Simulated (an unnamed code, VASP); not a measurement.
# Cross-check of HfS3 between VASP and the unnamed code, part 2 of 2

Wanted: the spread between two codes on one cell, functional and k mesh. The cell is taken from a series of VASP runs on this material, whose earlier steps may have relaxed, scaled or displaced it; both programs get it as it stands.

VASP 6.6.1 and the unnamed code.

So far. Step 2 (VASP: band structure, HSE06): The k-mesh is coarse for exact exchange; levels may shift by about 0.1 eV on a finer one. Harder data sets than Hf_pv exist (the GW ones), and pressures, volumes and forces can shift noticeably with them.

## (3) the unnamed code: band structure, HSE06

Level of this step: the unnamed code beside VASP: Kohn-Sham DFT, plane waves, HSE06 (unnamed code).

The unnamed code runs on its default PAW (the set named soft_2) files.

The same cell, functional, mesh and smearing now go to the unnamed code, which takes its cutoff from its data sets.

input.yaml reads:

```yaml
crystal:
  lattice:
    - [5.1340115123, 0.0, 0.0]
    - [0.0, 3.59888445, 0.0]
    - [-1.205881944, 0.0, 9.0894540011]
  atoms:
    - { symbol: Hf, position: [0.7150253671, 0.25, 0.3522013354] }
    - { symbol: Hf, position: [0.2849746329, 0.75, 0.6477986646] }
    - { symbol: S, position: [0.4741911717, 0.75, 0.1847290075] }
    - { symbol: S, position: [0.5258088283, 0.25, 0.8152709925] }
    - { symbol: S, position: [0.7624604612, 0.75, 0.5531895672] }
    - { symbol: S, position: [0.2375395388, 0.25, 0.4468104328] }
    - { symbol: S, position: [0.1215191393, 0.25, 0.8141795028] }
    - { symbol: S, position: [0.8784808607, 0.75, 0.1858204972] }
hamiltonian:
  xc: { exchange: pbe, correlation: pbe, exx: { coeff: 0.25, omega: 0.2 } }
  pseudopotentials: { kind: paw }
kpoints:
  mp_grid: { grid: [3, 4, 2] }
  band_path:
    path:
      - [0.0, 0.0, 0.0]
      - [0.0, 0.0, 0.5]
      - [-0.47133, 0.0, 0.61071]
      - [-0.5, 0.0, 0.5]
      - [-0.5, 0.5, 0.5]
      - [-0.52867, 0.5, 0.38929]
      - [-0.5, 0.5, 0.0]
      - [-0.5, 0.0, 0.0]
      - [-0.52867, 0.0, 0.38929]
      - [0.0, 0.5, 0.5]
      - [0.0, 0.5, 0.0]
      - [0.0, 0.5, 0.5]
    npoints: 1
scf:
  occupations: { method: gaussian, width: 0.03 }
  n_extra_bands: 10
output:
  forces: true
  stress: true
  eigenvalues: true
```

On the command line:

```
> dft run input.yaml --threads 4 --pin off --max-ram 9216MiB --backend cpu --events-out ev --progress --plain --runs-dir out
```

Numbers of over 12 decimals in the logs are rounded to 6 here.

Log:

```text
Warning: output.stress: scf.convergence.dr2_threshold = 1e-7 eV (the SCF's general default) is looser than the 8e-10 eV advised for a printed stress (1e-10 eV for each atom of the cell: 8). What an SCF threshold leaves in a stress goes as its square root, and in the free energy as the threshold itself, and one threshold admits the most on a small cell: [figures from the program's tests cut] Set scf.convergence.dr2_threshold to 8e-10 eV or tighter. The threshold is an SCF's pass mark: one that does not reach it within its budget of iterations ends unconverged, or closes short of it on a stop that the run arms, and scf.convergence.dr2_threshold's page says what that costs each kind of run
Warning: output.stress: scf.exx.energy_threshold = 1e-6 eV is looser than the 8e-8 eV advised for a stress under a hybrid functional (1e-8 eV for each atom of the cell: 8). Every SCF of the exchange loop can meet its threshold on dr2 while the loop round them stops early: no threshold on dr2 bounds what that leaves in the stress. Set scf.exx.energy_threshold to 8e-8 eV or tighter. The threshold is the loop's pass mark: a loop that does not reach it within its budget of cycles ends unconverged, and scf.exx.energy_threshold's page has the law
scf.n_extra_bands = 10 over 44 filled bands (N_el = 88.0): the run solves 54 bands
Engine: dft, aarch64-unknown-linux-gnu
Pseudopotentials: kind: paw
Pseudopotential: Hf, paw, valence charge 26, recommended cutoff 420 eV (normal), Hf.paw
Pseudopotential: S, paw, valence charge 6, recommended cutoff 420 eV (normal), S.paw
Functional definition: unnamed
  parameter a_1 = 0.25
  parameter omega_1 = 0.2/angstrom
  exchange = pbe_x + (-a_1)*pbe_x_sr(omega_1) + a_1*exact_x_sr(omega_1)
  correlation = pbe_c
Crystal: 8 atoms, lattice volume = 167.943 Å³
Basis set: ecut = 420 eV, 3297 PW (Γ), exchange–correlation on 72×50×128 points (8 copies of the dense FFT grid, shifted against one another)
Bands: 54, of which v1, the nominal top of the filled ones, is band 44 counted from 1 (43 counted from 0)
Symmetry: 4 space group operations
Space group: P21/m (ITA 11), of the structure as read, at distance tolerance 5.5e-5 Å
k-points: 12 of 24
Non-local potential: Hf, projectors of the file, l = 0: 3, l = 1: 2, l = 2: 2, l = 3: 3
Non-local potential: S, projectors of the file, l = 0: 2, l = 1: 2, l = 2: 2
PAW form: soft (Blöchl's): semilocal exchange-correlation on the pseudo side does not see the compensation charge
PAW frozen core: Hf, regenerated for the run's functional, and the local potential with it (the file was generated under x = pbe(κ = 0.804, μ = 0.219515), c = pbe(β = 0.066725))
PAW frozen core: S, regenerated for the run's functional, and the local potential with it (the file was generated under x = pbe(κ = 0.804, μ = 0.219515), c = pbe(β = 0.066725))
PAW one-centre angular grid: Hf, 590 points (default); XC on 64 Gauss nodes
PAW one-centre angular grid: S, 110 points (default); XC on 64 Gauss nodes
Initial density: superposition of atomic densities (neutral atoms: chi_scale 0, normalization atom), corrected by the library's trained network
Initial wavefunctions: pseudopotential atomic-orbital guess
Functional: x = pbe(κ = 0.804, μ = 0.219515), c = pbe(β = 0.066725), warm-up for x = pbe(κ = 0.804, μ = 0.219515) + 0.25 (exact − pbe) at short range (hse, ω = 0.2 Å⁻¹), c = pbe(β = 0.066725)
SCF iter   1: F=—  HF=-36864.485943 eV  |F-HF|=—  |Δ(HF+E_count)|=         —  Δρ=3.85e-3  dr2=4.89e-2  ethr=1.77e-3  ⟨swp⟩=7.0  Hψ=2753  notcnv=0
preconditioner: auto → none  [insulator: Δε(μ)=1.133 eV  Ē_g=11.698 eV  σ=0.030 eV  W_gap=1.00  n_scr=40 (ndim 8)  ℏωp=24.3 eV  f_vac=0.086  D(μ)=0.00/eV (n_scr^D=0)]
SCF iter   2: F=—  HF=-36864.498097 eV  |F-HF|=—  |Δ(HF+E_count)|=   1.22e-2  Δρ=3.38e-3  dr2=1.01e-1  ethr=5.56e-5  ⟨swp⟩=6.2  Hψ=2070  notcnv=0  defer=4
SCF iter   3: F=—  HF=-36864.482986 eV  |F-HF|=—  |Δ(HF+E_count)|=   1.51e-2  Δρ=1.47e-3  dr2=7.39e-3  ethr=5.56e-5  ⟨swp⟩=5.7  Hψ=1804  notcnv=0  defer=1
iter 4 solved again at ethr=4.52e-7 eV; its pass at ethr=8.40e-6 eV (dr2=3.98e-4 eV) is discarded
SCF iter   4: F=—  HF=-36864.483442 eV  |F-HF|=—  |Δ(HF+E_count)|=   4.56e-4  Δρ=6.52e-4  dr2=4.15e-4  ethr=4.52e-7  ⟨swp⟩=3.8  Hψ=2758  notcnv=0  defer=1
SCF iter   5: F=-36864.483967 eV  HF=-36864.483946 eV  |F-HF|=2.10e-5  |Δ(HF+E_count)|=   5.04e-4  Δρ=1.83e-4  dr2=3.64e-5  ethr=4.52e-7  ⟨swp⟩=3.4  Hψ=1433  notcnv=0
SCF 1 stopped early in 5 iterations: F = -36864.483967 eV  dr2 = 3.64e-5
  greatest PAW one-centre occupation: 0.998 electrons in one spin orbital (limit 2), on the Hf atom at site 1 (counted from 0), in its partial waves of l = 0
Initial density: handed on by an earlier stage of this run
Initial wavefunctions: those handed on with the density
Functional: x = pbe(κ = 0.804, μ = 0.219515) + 0.25 (exact − pbe) at short range (hse, ω = 0.2 Å⁻¹), c = pbe(β = 0.066725)
[...]
SCF iter   9: F=-36868.935527 eV  HF=-36868.935528 eV  |F-HF|=1.05e-6  |Δ(HF+E_count)|=   2.49e-5  Δρ=1.93e-5  dr2=1.99e-6  ethr=1.17e-8  ⟨swp⟩=4.0  Hψ=1780  notcnv=0
SCF 2 stopped early in 9 iterations: F = -36868.935527 eV  dr2 = 1.99e-6
  Residual-converged pass: ⟨swp⟩=4.0  Hψ=1703  notcnv=0  max |occ|·‖R‖ = 6.0e-6 eV (tolerance 6.7e-6 eV)  dr2=1.98e-6  dr2_onsite=3.86e-8  max |Δocc| = 0.0e0
  greatest PAW one-centre occupation: 1.002 electrons in one spin orbital (limit 2), on the Hf atom at site 1 (counted from 0), in its partial waves of l = 0
hybrid outer 1: dexx = +3.741e-2 eV, tail = 2.16e-3 eV
Exchange kernel: α = 0.2500, screened, ω = 0.2000 Å⁻¹, Wigner–Seitz truncation, v(0) = 1109.8692 eV·Å³, q-mesh 3×4×2, nearest image of the exchange supercell L = 14.40 Å, pair-density grid 24×18×40, without the augmentation charges, whose exchange is taken in its separable form by FFT convolution over the k-point mesh (sized by the pseudopotential files, 36×25×64 at the most), smooth part of the exact exchange by density-matrix convolution
Frozen-core exchange: fock
SCF iter   1: F=—  HF=-36868.935044 eV  |F-HF|=—  |Δ(HF+E_count)|=         —  Δρ=8.18e-5  dr2=1.76e-5  ethr=1.23e-5  ⟨swp⟩=3.8  Hψ=1342  notcnv=0
preconditioner: auto → none  [insulator: Δε(μ)=2.015 eV  Ē_g=14.328 eV  σ=0.030 eV  W_gap=1.00  n_scr=40 (ndim 8)  ℏωp=24.3 eV  f_vac=0.090  D(μ)=0.00/eV (n_scr^D=0)]
SCF iter   2: F=—  HF=-36868.935043 eV  |F-HF|=—  |Δ(HF+E_count)|=   1.53e-6  Δρ=2.99e-5  dr2=1.23e-6  ethr=1.90e-8  ⟨swp⟩=4.2  Hψ=1510  notcnv=0
SCF iter   3: F=—  HF=-36868.935047 eV  |F-HF|=—  |Δ(HF+E_count)|=   3.97e-6  Δρ=1.20e-5  dr2=3.83e-7  ethr=6.91e-10  ⟨swp⟩=4.6  Hψ=2143  notcnv=0
SCF iter   4: F=—  HF=-36868.935047 eV  |F-HF|=—  |Δ(HF+E_count)|=   8.88e-8  Δρ=2.32e-6  dr2=2.57e-8  ethr=3.91e-10  ⟨swp⟩=3.0  Hψ=1363  notcnv=0
SCF iter   5: F=—  HF=-36868.935047 eV  |F-HF|=—  |Δ(HF+E_count)|=   1.48e-7  Δρ=1.84e-6  dr2=7.74e-9  ethr=8.19e-12  ⟨swp⟩=5.2  Hψ=2360  notcnv=0
SCF iter   6: F=-36868.935047 eV  HF=-36868.935047 eV  |F-HF|=5.09e-10  |Δ(HF+E_count)|=   8.05e-9  Δρ=6.38e-7  dr2=7.10e-10  ethr=6.36e-12  ⟨swp⟩=5.1  Hψ=1530  notcnv=0
SCF 3 converged in 6 iterations: F = -36868.935047 eV  dr2 = 7.10e-10
  Residual-converged pass: ⟨swp⟩=3.1  Hψ=1390  notcnv=0  max |occ|·‖R‖ = 8.6e-7 eV (tolerance 8.9e-7 eV)  dr2=7.13e-10  dr2_onsite=7.27e-11  max |Δocc| = 0.0e0
hybrid outer 2: dexx = +4.204e-6 eV, tail = 1.51e-7 eV, Δε = 5.93e-3 eV (about 1.92e-4 eV left of the loop's levels), ΔF = 9.09e-3 eV/Å (tail 1.38e-3)
Exchange kernel: α = 0.2500, screened, ω = 0.2000 Å⁻¹, Wigner–Seitz truncation, v(0) = 1109.8692 eV·Å³, q-mesh 3×4×2, nearest image of the exchange supercell L = 14.40 Å, pair-density grid 24×18×40, without the augmentation charges, whose exchange is taken in its separable form by FFT convolution over the k-point mesh (sized by the pseudopotential files, 36×25×64 at the most), smooth part of the exact exchange by density-matrix convolution
Frozen-core exchange: fock
SCF iter   1: F=—  HF=-36868.935046 eV  |F-HF|=—  |Δ(HF+E_count)|=         —  Δρ=3.20e-6  dr2=1.31e-8  ethr=8.58e-10  ⟨swp⟩=7.5  Hψ=1654  notcnv=0
SCF iter   2: F=-36868.935046 eV  HF=-36868.935046 eV  |F-HF|=6.11e-10  |Δ(HF+E_count)|=   1.99e-9  Δρ=7.46e-7  dr2=1.32e-9  ethr=1.09e-11  ⟨swp⟩=3.6  Hψ=1532  notcnv=0
SCF 4 converged in 2 iterations: F = -36868.935046 eV  dr2 = 1.32e-9
  Residual-converged pass: ⟨swp⟩=3.0  Hψ=1337  notcnv=0  max |occ|·‖R‖ = 1.6e-6 eV (tolerance 1.6e-6 eV)  dr2=1.33e-9  dr2_onsite=2.02e-10  max |Δocc| = 0.0e0
hybrid outer 3: dexx = +3.996e-9 eV, tail = 3.53e-9 eV, Δε = 1.19e-4 eV (about 2.34e-5 eV left of the loop's levels), ΔF = 1.30e-4 eV/Å (tail 2.35e-4)
NSCF: frozen V_eff on 12 k-points
hybrid SCF converged: 3 outer / 17 inner (+5 warm-up), last move |dexx| = 4.00e-9 eV, tail = 3.53e-9 eV
Stability not checked: this state was not tested for a lower state beside it, because the functional holds exact exchange (a hybrid, or Hartree-Fock), whose exchange loop this test does not read (fock_operator; see scf.lower_state_search)
Free energy (F): -36868.935046 eV
Frozen-core exchange: fock
Harris-Foulkes:  -36868.935046 eV  (|F-HF|=6.11e-10)
Internal energy: -36868.935046 eV  (E = F + TS)
E sigma→0 (E₀):  -36868.935046 eV
Fermi energy:    9.181224 eV
--- Per-component energies (eV) ---
  E_band       = -601.518798
  E_kinetic    = 1478.461292
  E_local      = -18528.597241  (includes V_loc(G=0)·N_el)
  E_nonlocal   = -2347.012474
  E_hartree    = 8589.550207
  E_xc         = -940.346592
  E_vxc        = -841.122956  (∫ρ·V_xc dr)
  E_exx        = -299.909022  (= α·E_x^exact, valence–valence)
  E_paw        = -17373.340947  (= ΣΔE_a)
  E_vpaw       = 3057.469827  (= ΣTr[D̂ρ^β])
  E_aug_tail   = 0.000007  (compensation charges beyond the density's cutoff)
  E_ewald      = -7449.485360
  E_core_change = 1.745081  (= ΣΔE_core)
  E_smearing   = -0.000000  (= −TS)
  E_closure    = 0.000002  (closes the sum)
  Σ components = -36868.935046   (vs F -36868.935046, Δ=0.00e0)
--- Forces (eV/Å), atoms counted from 1 ---
  atom   1  Hf    -0.00073605    -0.00000000     0.00130969
  atom   2  Hf     0.00073605     0.00000000    -0.00130969
  atom   3  S     -0.04177847    -0.00000000    -0.24835476
  atom   4  S      0.04177847     0.00000000     0.24835476
  atom   5  S      0.00102988     0.00000000     0.05098171
  atom   6  S     -0.00102988    -0.00000000    -0.05098171
  atom   7  S     -0.05172347    -0.00000000     0.27309382
  atom   8  S      0.05172347     0.00000000    -0.27309382
  max |Σ_I F_I| component: 0.00e0 eV/Å
--- Stress (GPa, compression-positive) ---
        0.574370      -0.000000      -0.023784
       -0.000000       2.313414       0.000000
       -0.023784       0.000000       3.472708
  P = ⅓ Tr σ = 2.1202 GPa (21.202 kbar)
--- Band table (eV; the first three rows and the last of 12) ---
  k-point 0: bands = [... 40 lower, 7.6536, 7.7189, 7.9410, 8.1736, 10.2706, 11.0462, 12.9974, 13.0139, ... 6 higher]
  k-point 1: bands = [... 40 lower, 7.7098, 7.7470, 7.9032, 8.1458, 10.1889, 11.1313, 12.9762, 13.0272, ... 6 higher]
  k-point 2: bands = [... 40 lower, 6.7665, 7.1738, 7.3241, 7.4697, 11.9248, 12.2897, 13.2396, 13.2835, ... 6 higher]
  k-point 11: bands = [... 40 lower, 6.5785, 6.5785, 7.0120, 7.0120, 11.7774, 11.7774, 12.5683, 12.5683, ... 6 higher]
```

The job ended after 2.1 min (4 threads of Arm Neoverse V1, shared host; peak memory 2.2 GiB; 7.7 min of CPU time).

## (4) Comparison

Known differences besides the potentials themselves: exact exchange at q = 0 is treated differently, which shows on coarse meshes; VASP keeps PBE cores, the unnamed code makes them for the functional; the data sets hold 88 valence electrons in the unnamed code (default PAW (the set named soft_2) files) and 56 in VASP; the cutoff is 420 eV in the unnamed code and 350 eV in VASP; VASP takes a coarser grid for exact exchange (PRECFOCK = Fast). Total energies have different zeros and are not compared.

Compared:

| quantity | unnamed code | VASP | difference |
| --- | --- | --- | --- |
| gap over the path points (eV) | 2.015 | 1.991 | +0.024 |

Forces (eV/Å; atoms numbered as in POSCAR):

```csv
atom,"unnamed code x, y, z","VASP x, y, z"
Hf1,"-0.001, 0.000, 0.001","0.000, 0.000, -0.022"
Hf2,"0.001, 0.000, -0.001","0.000, 0.000, 0.022"
S3,"-0.042, 0.000, -0.248","0.201, 0.000, -0.148"
S4,"0.042, 0.000, 0.248","-0.201, 0.000, 0.148"
S5,"0.001, 0.000, 0.051","0.001, 0.000, -0.034"
S6,"-0.001, 0.000, -0.051","-0.001, 0.000, 0.034"
S7,"-0.052, 0.000, 0.273","0.192, 0.000, 0.175"
S8,"0.052, 0.000, -0.273","-0.192, 0.000, -0.175"
```

Levels at points of the path, from each program's valence-band top (eV; 4 filled, then empty):

```
k (reciprocal lattice)                                 unnamed                                    VASP
     0.000 0.000 0.000   -0.52 -0.46 -0.23 0.00 2.10 2.87 4.82   -0.53 -0.46 -0.23 0.00 2.07 2.84 4.78
     0.000 0.000 0.500  -0.46 -0.43 -0.27 -0.03 2.02 2.96 4.80  -0.47 -0.44 -0.27 -0.03 1.99 2.93 4.76
    -0.471 0.000 0.611  -0.99 -0.54 -0.34 -0.31 2.49 2.63 2.88  -0.99 -0.55 -0.35 -0.32 2.49 2.62 2.85
    -0.500 0.000 0.500  -1.01 -0.61 -0.34 -0.32 2.47 2.64 2.87  -1.02 -0.62 -0.35 -0.32 2.47 2.64 2.84
    -0.500 0.500 0.500  -1.66 -1.66 -1.22 -1.22 2.81 2.81 4.68  -1.66 -1.66 -1.22 -1.22 2.83 2.83 4.65
    -0.529 0.500 0.389  -1.65 -1.65 -1.20 -1.20 2.84 2.84 4.63  -1.66 -1.66 -1.21 -1.21 2.85 2.85 4.60
    -0.500 0.500 0.000  -1.73 -1.73 -1.13 -1.13 2.80 2.80 4.61  -1.73 -1.73 -1.13 -1.13 2.81 2.81 4.57
    -0.500 0.000 0.000  -0.65 -0.30 -0.30 -0.28 2.48 2.64 2.84  -0.65 -0.31 -0.31 -0.28 2.48 2.64 2.81
    -0.529 0.000 0.389  -0.99 -0.54 -0.34 -0.31 2.49 2.63 2.88  -0.99 -0.55 -0.35 -0.32 2.49 2.62 2.85
     0.000 0.500 0.500  -2.13 -2.13 -0.92 -0.92 4.81 4.81 5.24  -2.12 -2.12 -0.93 -0.93 4.78 4.78 5.19
```

The forces differ by 110 meV/Å r.m.s., which is 105.4 % of the r.m.s. force of 0.10 eV/Å (both taken over all components). Among the levels compared at these points, filled levels agree within 13 meV and empty ones within 48 meV.

## (5) Other set-ups

Further runs change the set-up of one program: the unnamed code's method, potentials or start, or VASP's data sets, cutoff or form of LDA. The table gives the unnamed code less VASP for each quantity, since a change that brings one quantity closer may part another.

| run | r.m.s. force difference (meV/Å) | gap over the path points (eV) |
| --- | --- | --- |
| as above | 110 | 0.024 |
| cores kept as stored | 106 | 0.028 |
| unnamed code's larger PAW set (cutoff 620 eV) | 110 | 0.022 |
| norm-conserving potentials (cutoff 789 eV) | 125 | 0.042 |

Wall times of the further runs, in the table's order: the unnamed code 2.1 min, the unnamed code 7.7 min and the unnamed code 4.3 min, on 4 threads of Arm Neoverse V1, shared host.

## (6) Summary of results

```
r.m.s. force difference (band structure, HSE06) : 110 meV/Å
```

In words: The r.m.s. force difference is 110 meV/Å (band structure, HSE06), beyond the 12 meV/Å picked in this series as the mark of a large difference. Band structure, HSE06, norm-conserving potentials (cutoff 789 eV): the difference in gap over the path points goes from 0.024 to 0.042 eV. How closely two codes agree says nothing of how well the functional describes the real material.

[Lines on the potential files, build, host, timing and source positions are cut from VASP's logs without a mark.]

[Logs are printed without paths, hosts, clocks, repeated set-up lines and the standing remarks that a program may print on its own settings, such as how far it seeks lower states.]

[Hosts, paths, dates, database ids (printed as entryN), source tags and the programs' standing remarks are cut or masked in the printed files.]
